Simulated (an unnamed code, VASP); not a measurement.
**Cross-check of IrCl3 (IrCl3 (C2/c)) between VASP and the unnamed code**

One calculation is typed for both programs; each brings its own data sets and cutoff. How far apart do they land? The structure shown is the end of the unnamed-code relaxation below.

Calculated with the unnamed code; plane waves, with VASP 6.6.1 beside it; single point at PBEsol.

### 1. The structure

It takes space group C2/c (No. 15, monoclinic). Conventional cell: a = 7.156 Å, b = 9.841 Å, c = 11.019 Å, α = 90.00°, β = 108.85°, γ = 90.00°. Nearest to Ir lie 6 Cl at 2.34 Å. Cl has 2 Ir at 2.34 Å nearest. Nearest to Cl lie 2 Ir at 2.34 Å. Nearest to Cl lie 2 Ir at 2.34 Å. Farther neighbours and most contacts between anions are not listed.

### 2. The unnamed code: relaxation, PBEsol

The unnamed code runs on its default PAW (the set named soft_2) files.

This run makes the geometry at which the two programs are then compared.

input.yaml reads:

```yaml
crystal:
  lattice:
    - [3.5634639, -4.9578409, 0.0]
    - [3.5634639, 4.9578409, 0.0]
    - [-3.5277785, 0.0, 10.5017338]
  atoms:
    - { symbol: Ir, position: [0.79139712, 0.04161347, 0.5831214] }
    - { symbol: Ir, position: [0.20860288, 0.95838653, 0.4168786] }
    - { symbol: Ir, position: [0.04161347, 0.79139712, 0.0831214] }
    - { symbol: Ir, position: [0.95838653, 0.20860288, 0.9168786] }
    - { symbol: Cl, position: [0.65280335, 0.90358701, 0.75052936] }
    - { symbol: Cl, position: [0.81405531, 0.03954602, 0.07489893] }
    - { symbol: Cl, position: [0.18594469, 0.96045398, 0.92510107] }
    - { symbol: Cl, position: [0.26091969, 0.53489807, 0.07380242] }
    - { symbol: Cl, position: [0.03954602, 0.81405531, 0.57489893] }
    - { symbol: Cl, position: [0.09641299, 0.34719665, 0.74947064] }
    - { symbol: Cl, position: [0.34719665, 0.09641299, 0.24947064] }
    - { symbol: Cl, position: [0.90358701, 0.65280335, 0.25052936] }
    - { symbol: Cl, position: [0.96045398, 0.18594469, 0.42510107] }
    - { symbol: Cl, position: [0.73908031, 0.46510193, 0.92619758] }
    - { symbol: Cl, position: [0.53489807, 0.26091969, 0.57380242] }
    - { symbol: Cl, position: [0.46510193, 0.73908031, 0.42619758] }
basis:
  ecutwfc: 420
  xc_grid: 2
hamiltonian:
  xc: pbesol
kpoints:
  mp_grid: { grid: [5, 5, 3] }
scf:
  occupations: { method: fixed }
  max_iter: 100
relax:
  f_tol: 0.005
  max_steps: 60
  cell: {}
output:
  forces: true
  stress: true
checkpoint:
  write: "../cell.run"
  compress: false
  write_wavefunctions: false
  write_every: 100000
```

The run is started by

```
$ dft run input.yaml --threads 2 --pin off --max-ram 3768MiB --backend cpu --events-out ev --progress --plain --runs-dir out
```

Numbers of over 12 decimals in the logs are rounded to 6 here.

The program printed:

```text
Engine: dft, aarch64-unknown-linux-gnu
Pseudopotentials: kind: paw
Pseudopotential: Ir, paw, valence charge 17, recommended cutoff 420 eV (normal), Ir.paw
Pseudopotential: Cl, paw, valence charge 7, recommended cutoff 420 eV (normal), Cl.paw
Functional definition: PBEsol
  exchange = pbesol_x
  correlation = pbesol_c
Crystal: 16 atoms, lattice volume = 371.070 Å³
Basis set: ecut = 420 eV, 7247 PW (Γ), exchange–correlation on 90×90×150 points (8 copies of the dense FFT grid, shifted against one another)
Bands: 92, of which v1, the nominal top of the filled ones, is band 76 counted from 1 (75 counted from 0)
Symmetry: 4 space group operations
Space group: C2/c (ITA 15), of the structure as read, at distance tolerance 7.2e-5 Å
k-points: 24 of 75
Non-local potential: Ir, projectors of the file, l = 0: 3, l = 1: 2, l = 2: 2, l = 3: 1
Non-local potential: Cl, projectors of the file, l = 0: 2, l = 1: 2, l = 2: 2
PAW form: soft (Blöchl's): semilocal exchange-correlation on the pseudo side does not see the compensation charge
PAW frozen core: Ir, regenerated for the run's functional, and the local potential with it (the file was generated under x = pbe(κ = 0.804, μ = 0.219515), c = pbe(β = 0.066725))
PAW frozen core: Cl, regenerated for the run's functional, and the local potential with it (the file was generated under x = pbe(κ = 0.804, μ = 0.219515), c = pbe(β = 0.066725))
PAW one-centre angular grid: Ir, 590 points (default); XC on 64 Gauss nodes
PAW one-centre angular grid: Cl, 110 points (default); XC on 64 Gauss nodes
Initial density: superposition of atomic densities (neutral atoms: chi_scale 0, normalization atom), corrected by the library's trained network
Initial wavefunctions: pseudopotential atomic-orbital guess
Functional: x = pbesol(κ = 0.804, μ = 0.123457), c = pbesol(β = 0.046)
SCF iter   1: F=—  HF=-59933.992026 eV  |F-HF|=—  |Δ(HF+E_count)|=         —  Δρ=5.41e-3  dr2=1.43e-1  ethr=1.77e-3  ⟨swp⟩=5.0  Hψ=7262  notcnv=0  defer=314
preconditioner: auto → Resta (q_TF=auto, 2.351 Å⁻¹)  ε∞=5.4  [insulator: Δε(μ)=1.855 eV  Ē_g=10.105 eV  n_scr=82 (ndim 8)  ℏωp=21.1 eV  f_vac=0.120  ε∞_Penn≈5.4]
SCF iter   2: F=—  HF=-59933.964452 eV  |F-HF|=—  |Δ(HF+E_count)|=   2.76e-2  Δρ=2.26e-3  dr2=1.60e-2  ethr=9.39e-5  ⟨swp⟩=2.9  Hψ=3873  notcnv=0  defer=335
SCF iter   3: F=—  HF=-59933.962165 eV  |F-HF|=—  |Δ(HF+E_count)|=   2.29e-3  Δρ=9.50e-4  dr2=3.26e-3  ethr=1.05e-5  ⟨swp⟩=3.0  Hψ=3756  notcnv=0  defer=336
SCF iter   4: F=—  HF=-59933.962317 eV  |F-HF|=—  |Δ(HF+E_count)|=   1.53e-4  Δρ=2.39e-4  dr2=1.95e-4  ethr=2.15e-6  ⟨swp⟩=2.0  Hψ=2880  notcnv=0  defer=198
SCF iter   5: F=—  HF=-59933.962489 eV  |F-HF|=—  |Δ(HF+E_count)|=   1.72e-4  Δρ=4.47e-5  dr2=1.10e-5  ethr=1.28e-7  ⟨swp⟩=2.0  Hψ=3208  notcnv=0  defer=192
SCF iter   6: F=—  HF=-59933.962416 eV  |F-HF|=—  |Δ(HF+E_count)|=   7.36e-5  Δρ=1.67e-5  dr2=2.00e-6  ethr=7.24e-9  ⟨swp⟩=2.0  Hψ=3456  notcnv=0  defer=192
SCF iter   7: F=—  HF=-59933.962417 eV  |F-HF|=—  |Δ(HF+E_count)|=   1.41e-6  Δρ=4.97e-6  dr2=1.65e-7  ethr=1.32e-9  ⟨swp⟩=2.0  Hψ=3217  notcnv=0  defer=192
SCF iter   8: F=-59933.962417 eV  HF=-59933.962417 eV  |F-HF|=1.39e-8  |Δ(HF+E_count)|=   2.36e-7  Δρ=1.47e-6  dr2=1.39e-8  ethr=6.58e-11  ⟨swp⟩=4.0  Hψ=6718  notcnv=0
SCF 1 converged in 8 iterations: F = -59933.962417 eV  dr2 = 1.39e-8
  greatest PAW one-centre occupation: 1.000 electrons in one spin orbital (limit 2), on the Ir atom at site 3 (counted from 0), in its partial waves of l = 0
relax step   1: F+E_penalty+E_count = -59933.96241729 eV  Δ(F+E_penalty+E_count) = +0.000e0 eV  max|allowed force component| = 4.341e-1 eV/Å  Δτ_max = 0.0000 Å  P = -2.395 GPa  Ω = 371.070 Å³  (8 SCF iters, dr2 threshold 1.00e-7 eV, accepted)
[...]
relax step   5: F+E_penalty+E_count = -59934.05441730 eV  Δ(F+E_penalty+E_count) = -7.308e-5 eV  max|allowed force component| = 2.248e-3 eV/Å  Δτ_max = 0.0016 Å  P = -0.003 GPa  Ω = 366.869 Å³  energy of the carried Pulay correction = +3.597e-4 eV  (7 SCF iters, accepted)
[...]
relax step   6: F+E_penalty+E_count = -59934.05450344 eV  Δ(F+E_penalty+E_count) = -8.614e-5 eV  max|allowed force component| = 2.909e-3 eV/Å  Δτ_max = 0.0041 Å  P = +0.006 GPa  Ω = 367.155 Å³  energy of the carried Pulay correction = +3.351e-4 eV  (8 SCF iters, accepted)
[...]
relax step   7: F+E_penalty+E_count = -59934.05414815 eV  Δ(F+E_penalty+E_count) = +3.553e-4 eV  max|allowed force component| = 2.906e-3 eV/Å  Δτ_max = 0.0000 Å  P = +0.007 GPa  Ω = 367.155 Å³  stress off target by 7.75e-3 GPa  SCF on the basis re-selected at this cell (its energy is not comparable with the rows above)  (5 SCF iters)
basis re-selected at this cell: Δ(F+E_penalty+E_count) = +3.553e-4 eV, ΔP = +0.001 GPa vs the last step (what re-selecting the basis moved, of the pressure what is left beyond the Pulay correction that the steps carried, after the strain that the cell walked since its last selection, with what the two solves' SCF thresholds leave and, on support functions, any second-order correction that the steps lacked; it is no m [...]
SCF converged after 5 iterations
Free energy (F): -59934.054148 eV
Harris-Foulkes:  -59934.054148 eV  (|F-HF|=1.46e-11)
Internal energy: -59934.054148 eV  (E = F + TS)
E sigma→0 (E₀):  -59934.054148 eV
Fermi energy:    5.853235 eV
--- Per-component energies (eV) ---
  E_band       = -1707.180466
  E_kinetic    = 4427.254512
  E_local      = -15392.149006  (includes V_loc(G=0)·N_el)
  E_nonlocal   = 655.123362
  E_hartree    = 6077.470519
  E_xc         = -2329.602033
  E_vxc        = -2644.701554  (∫ρ·V_xc dr)
  E_paw        = -44057.811275  (= ΣΔE_a)
  E_vpaw       = -907.650379  (= ΣTr[D̂ρ^β])
  E_aug_tail   = 0.001359  (compensation charges beyond the density's cutoff)
  E_ewald      = -9316.343912
  E_core_change = 2.002324  (= ΣΔE_core)
  E_smearing   = -0.000000  (= −TS)
  E_closure    = -0.000000  (closes the sum)
  Σ components = -59934.054148   (vs F -59934.054148, Δ=0.00e0)
--- Forces (eV/Å), atoms counted from 1 ---
  atom   1  Ir     0.00007364    -0.00019122    -0.00194721
  atom   2  Ir    -0.00007364     0.00019122     0.00194721
  atom   3  Ir     0.00007364     0.00019122    -0.00194721
  atom   4  Ir    -0.00007364    -0.00019122     0.00194721
  atom   5  Cl    -0.00209778    -0.00088436    -0.00045182
  atom   6  Cl     0.00093381     0.00190206     0.00117040
  atom   7  Cl    -0.00093381    -0.00190206    -0.00117040
  atom   8  Cl    -0.00136225    -0.00160997     0.00290645
  atom   9  Cl     0.00093381    -0.00190206     0.00117040
  atom  10  Cl     0.00209778    -0.00088436     0.00045182
  atom  11  Cl     0.00209778     0.00088436     0.00045182
  atom  12  Cl    -0.00209778     0.00088436    -0.00045182
  atom  13  Cl    -0.00093381     0.00190206    -0.00117040
  atom  14  Cl     0.00136225     0.00160997    -0.00290645
  atom  15  Cl    -0.00136225     0.00160997     0.00290645
  atom  16  Cl     0.00136225    -0.00160997    -0.00290645
  max |Σ_I F_I| component: 8.67e-19 eV/Å
--- Stress (GPa, compression-positive) ---
        0.004574       0.000000      -0.000137
        0.000000       0.007754       0.000000
       -0.000137       0.000000       0.007400
  P = ⅓ Tr σ = 0.0066 GPa (0.066 kbar)
--- Relaxed structure (6 steps of the walk, 6 accepted, 1 SCFs on fresh bases) ---
  F+E_penalty+E_count = -59934.05414815 eV   max|allowed force component| = 2.906e-3 eV/Å   (the final SCF, on the basis selected at the relaxed cell)
  cell:  # Å, volume = 367.1550 Å³
    - [3.577825, -4.920610, -0.00309426]
    - [3.577825, 4.920610, -0.00309426]
    - [-3.551115, 0.0, 10.430598]
  atoms:
    - { symbol: Ir, position: [0.791360, 0.041595, 0.582958] }
    - { symbol: Ir, position: [0.208640, 0.958405, 0.417042] }
    - { symbol: Ir, position: [0.041595, 0.791360, 0.082958] }
    - { symbol: Ir, position: [0.958405, 0.208640, 0.917042] }
    - { symbol: Cl, position: [0.657010, 0.907761, 0.750262] }
    - { symbol: Cl, position: [0.818091, 0.042076, 0.074633] }
    - { symbol: Cl, position: [0.181909, 0.957924, 0.925367] }
    - { symbol: Cl, position: [0.256535, 0.532143, 0.074079] }
    - { symbol: Cl, position: [0.042076, 0.818091, 0.574633] }
    - { symbol: Cl, position: [0.092239, 0.342990, 0.749738] }
    - { symbol: Cl, position: [0.342990, 0.092239, 0.249738] }
    - { symbol: Cl, position: [0.907761, 0.657010, 0.250262] }
    - { symbol: Cl, position: [0.957924, 0.181909, 0.425367] }
    - { symbol: Cl, position: [0.743465, 0.467857, 0.925921] }
    - { symbol: Cl, position: [0.532143, 0.256535, 0.574079] }
    - { symbol: Cl, position: [0.467857, 0.743465, 0.425921] }
```

Elapsed: 1.7 min, on 2 threads of Arm Neoverse V2, shared host; peak memory 1 GiB.

Reading the cycles: dr2 is the Hartree energy of the density residual (eV), the measure of convergence; HF is the Harris–Foulkes estimate of the energy, which meets the free energy F at convergence.

(Part 1 of 2 ends here.)

[Lines on the potential files, build, host, timing and source positions are cut from VASP's logs without a mark.]

[Logs are printed without paths, hosts, clocks, repeated set-up lines and the standing remarks that a program may print on its own settings, such as how far it seeks lower states.]

[Hosts, paths, dates, database ids (printed as entryN), source tags and the programs' standing remarks are cut or masked in the printed files.]
